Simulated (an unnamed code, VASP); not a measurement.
# Li2O in two plane-wave programs, part 2 of 2

Aim: how closely do two programs agree when they are given the same cell, functional and k mesh?  The cell comes out of the VASP series on this material, whose earlier steps may have relaxed, scaled or displaced it; both programs get it as it stands.

VASP 6.6.1 and the unnamed code.

So far: The starting structure; VASP: relaxation of cell and atoms, PBEsol; the unnamed code: relaxation of cell and atoms, PBEsol.

## 4. Side by side

Known differences besides the PAW data sets themselves: both relaxations stop at a tolerance, which leaves soft axes loose, and VASP keeps its plane-wave basis; the cutoff is 420 eV in the unnamed code and 650 eV in VASP; the unnamed code makes its cores anew for this functional, VASP keeps those of its PBE data sets; VASP leaves aspherical gradient terms in its spheres out (LASPH is not set), the unnamed code keeps them; the unnamed code adds a Pulay correction to the stress that steers its cell, VASP none. Total energies have different zeros and are not compared.

The two programs side by side:

```
                                         quantity  unnamed  VASP  difference
                                      volume (Å³)   24.01  23.97     +0.19 %
edge a after relaxation, in the typed setting (Å)   3.238  3.236     +0.06 %
```

The walks stopped with 0.01 GPa left in the unnamed code and 0.03 GPa in VASP; each walk ends within a tolerance, so the volume difference is uncertain by about these residues over the bulk modulus, most in soft cells.

## 5. VASP: relaxation of cell and atoms, LDA

The relaxed volume is the usual yardstick between codes: its relative difference is about their pressure difference at one cell divided by the bulk modulus. The cell compared in this pair holds 22.55 Å³, against 23.97 Å³ for the pair before.

INCAR reads:

```
SYSTEM = Li2O
PREC = Accurate
ENCUT = 650
EDIFF = 1E-06
NELM = 100
ISMEAR = 0
SIGMA = 0.03
LREAL = .FALSE.
ALGO = Normal
GGA = CA
NBANDS = 12
LORBIT = 11
LWAVE = .FALSE.
LCHARG = .FALSE.
KPAR = 4
IBRION = 2
NSW = 50
ISIF = 3
EDIFFG = -0.006
```

POSCAR reads:

```
Li2O
1.0
    0.0000000000      2.2425136092      2.2425136092
    2.2425136092      0.0000000000      2.2425136092
    2.2425136092      2.2425136092      0.0000000000
O Li
1 2
Direct
    0.0000000000      0.0000000000      0.0000000000
    0.7500000000      0.7500000000      0.7500000000
    0.2500000000      0.2500000000      0.2500000000
```

KPOINTS reads:

```
Automatic mesh
0
Gamma
8 8 8
0 0 0
```

Potentials, in the order of the species: O and Li_sv (LDA family, release 64).

Started as:

```console
mpirun -np 4 vasp_std
```

Numbers of over 12 decimals in the logs are rounded to 6 here.

What it wrote:

```text
[banner, memory and clock lines left out]
running    4 mpi-ranks, on    1 nodes
[...]
LDA part: xc-table for (Slater(with rela. corr.)+CA(PZ))
 , standard interpolation
 POSCAR, INCAR and KPOINTS ok, starting setup
[...]
entering main loop
       N       E                     dE             d eps       ncg     rms          rms(c)
DAV:   1     0.487865379051E+02    0.48787E+02   -0.69386E+03   696   0.128E+03
DAV:   2    -0.119970972848E+02   -0.60784E+02   -0.57626E+02   832   0.255E+02
DAV:   3    -0.174730216107E+02   -0.54759E+01   -0.54291E+01  1284   0.567E+01
DAV:   4    -0.175073571084E+02   -0.34335E-01   -0.34330E-01   804   0.634E+00
[...]
DAV:  10    -0.157544696223E+02   -0.97312E-04   -0.27631E-04   828   0.153E-01    0.371E-02
DAV:  11    -0.157544523097E+02    0.17313E-04   -0.26615E-05   780   0.610E-02    0.820E-03
DAV:  12    -0.157544520353E+02    0.27441E-06   -0.29327E-06   792   0.194E-02
   1 F= -.15754452E+02 E0= -.15754452E+02  d E =-.157545E+02
[...]
reached required accuracy - stopping structural energy minimisation
```

Parts of OUTCAR (step 5):

```text
  Total        0.0017353      0.0017353      0.0017353      0.0000000      0.0000000     -0.0000000
  in kB        0.1232646      0.1232646      0.1232646      0.0000000      0.0000000     -0.0000000
  external PRESSURE =       0.1232646 kB  Pullay stress =       0.0000000 kB

 POSITION                                       TOTAL-FORCE (eV/Angst)
 -----------------------------------------------------------------------------------
      0.00000      0.00000      0.00000        -0.000000      0.000000      0.000000
      3.36377      3.36377      3.36377        -0.000000     -0.000000     -0.000000
      1.12126      1.12126      1.12126         0.000000      0.000000      0.000000
 -----------------------------------------------------------------------------------
    total drift:                                0.000000      0.000000      0.000000

  FREE ENERGIE OF THE ION-ELECTRON SYSTEM (eV)
  ---------------------------------------------------
  free  energy   TOTEN  =       -15.7544520353 eV

  energy  without entropy=      -15.7544520353  energy(sigma->0) =      -15.75445204

[... 2 parts as in an earlier step ...]

[... 2 further parts left out ...]
[key lines of the parts left out:]
E-fermi :   1.8083
```

## 6. The unnamed code: relaxation of cell and atoms, LDA

The same cell, functional (in two slightly different forms), mesh and smearing now go to the unnamed code, which takes its cutoff from its data sets.

The cell comes out of the VASP series on this material, whose earlier steps may have relaxed, scaled or displaced it; both programs get it as it stands.

input.yaml reads:

```yaml
crystal:
  lattice:
    - [0.0, 2.2425136092, 2.2425136092]
    - [2.2425136092, 0.0, 2.2425136092]
    - [2.2425136092, 2.2425136092, 0.0]
  atoms:
    - { symbol: O, position: [0.0, 0.0, 0.0] }
    - { symbol: Li, position: [0.75, 0.75, 0.75] }
    - { symbol: Li, position: [0.25, 0.25, 0.25] }
hamiltonian:
  xc: lda
  pseudopotentials: { kind: paw }
kpoints:
  mp_grid: { grid: [8, 8, 8] }
scf:
  occupations: { method: gaussian, width: 0.03 }
relax:
  f_tol: 0.01
  max_steps: 60
  cell: { stress_tol: 0.05 }
output:
  forces: true
  stress: true
  write_density: true
  write_potential: true
  elf: true
  volumetric_format: npy
```

Started as:

```console
dft run input.yaml --threads 4 --pin off --max-ram 9216MiB --backend cpu --events-out ev --progress --plain --runs-dir out
```

What it wrote:

```text
[...]
Crystal: 3 atoms, lattice volume = 22.555 Å³
Basis set: ecut = 420 eV, 459 PW (Γ)
Bands: 10, of which v1, the nominal top of the filled ones, is band 6 counted from 1 (5 counted from 0)
Symmetry: 48 space group operations
[...]
k-points: 29 of 512
[...]
--- Band table (eV; the first three rows and the last of 29) ---
[...]
--- Relaxed structure (3 steps of the walk, 3 accepted, 1 SCFs on fresh bases) ---
[...]
cell:  # Å, volume = 22.6756 Å³
    - [0, 2.246517, 2.246517]
    - [2.246517, 0, 2.246517]
    - [2.246517, 2.246517, 0]
  atoms:
    - { symbol: O, position: [0, 0, 0] }
    - { symbol: Li, position: [0.750000, 0.750000, 0.750000] }
    - { symbol: Li, position: [0.25, 0.25, 0.25] }
[key lines of the parts left out:]
SCF converged after 8 iterations
Free energy (F): -961.920944 eV
Fermi energy:    5.628049 eV
P = ⅓ Tr σ = 0.0434 GPa (0.434 kbar)
```

Elapsed: 0.96 s, on 4 threads of Arm Neoverse V1, shared host; peak memory 0.3 GiB; 2.6 s of CPU time.

## 7. Differences

What differs besides the data sets and the points named for the pairs above, as far as they apply: the two LDA forms differ slightly; the unnamed code makes its cores anew for this functional, VASP keeps those of its LDA data sets. Total energies have different zeros and are not compared.

Compared:

```csv
quantity,unnamed code,VASP,difference
volume (Å³),22.68,22.55,+0.54 %
"edge a after relaxation, in the typed setting (Å)",3.177,3.171,+0.18 %
```

The walks stopped with 0.04 GPa left in the unnamed code and 0.01 GPa in VASP; each walk ends within a tolerance, so the volume difference is uncertain by about these residues over the bulk modulus, most in soft cells.

## 8. Summary of results

```yaml
difference_in_volume_relaxation_of_cell_and_atoms_pbesol: 0.19 %
difference_in_volume_relaxation_of_cell_and_atoms_lda: 0.54 %
```

In words: The difference in volume is 0.54 % (relaxation of cell and atoms, LDA), within the 1.2 % picked in this series as the mark of a large difference, as far as the stopping tolerances let one tell. How closely two codes agree says nothing of how well the functional describes the real material.

[Lines on the potential files, build, host, timing and source positions are cut from VASP's logs without a mark.]

[Logs are printed without paths, hosts, clocks, repeated set-up lines and the standing remarks that a program may print on its own settings, such as how far it seeks lower states.]

[Hosts, paths, dates, database ids (printed as entryN), source tags and the programs' standing remarks are cut or masked in the printed files.]
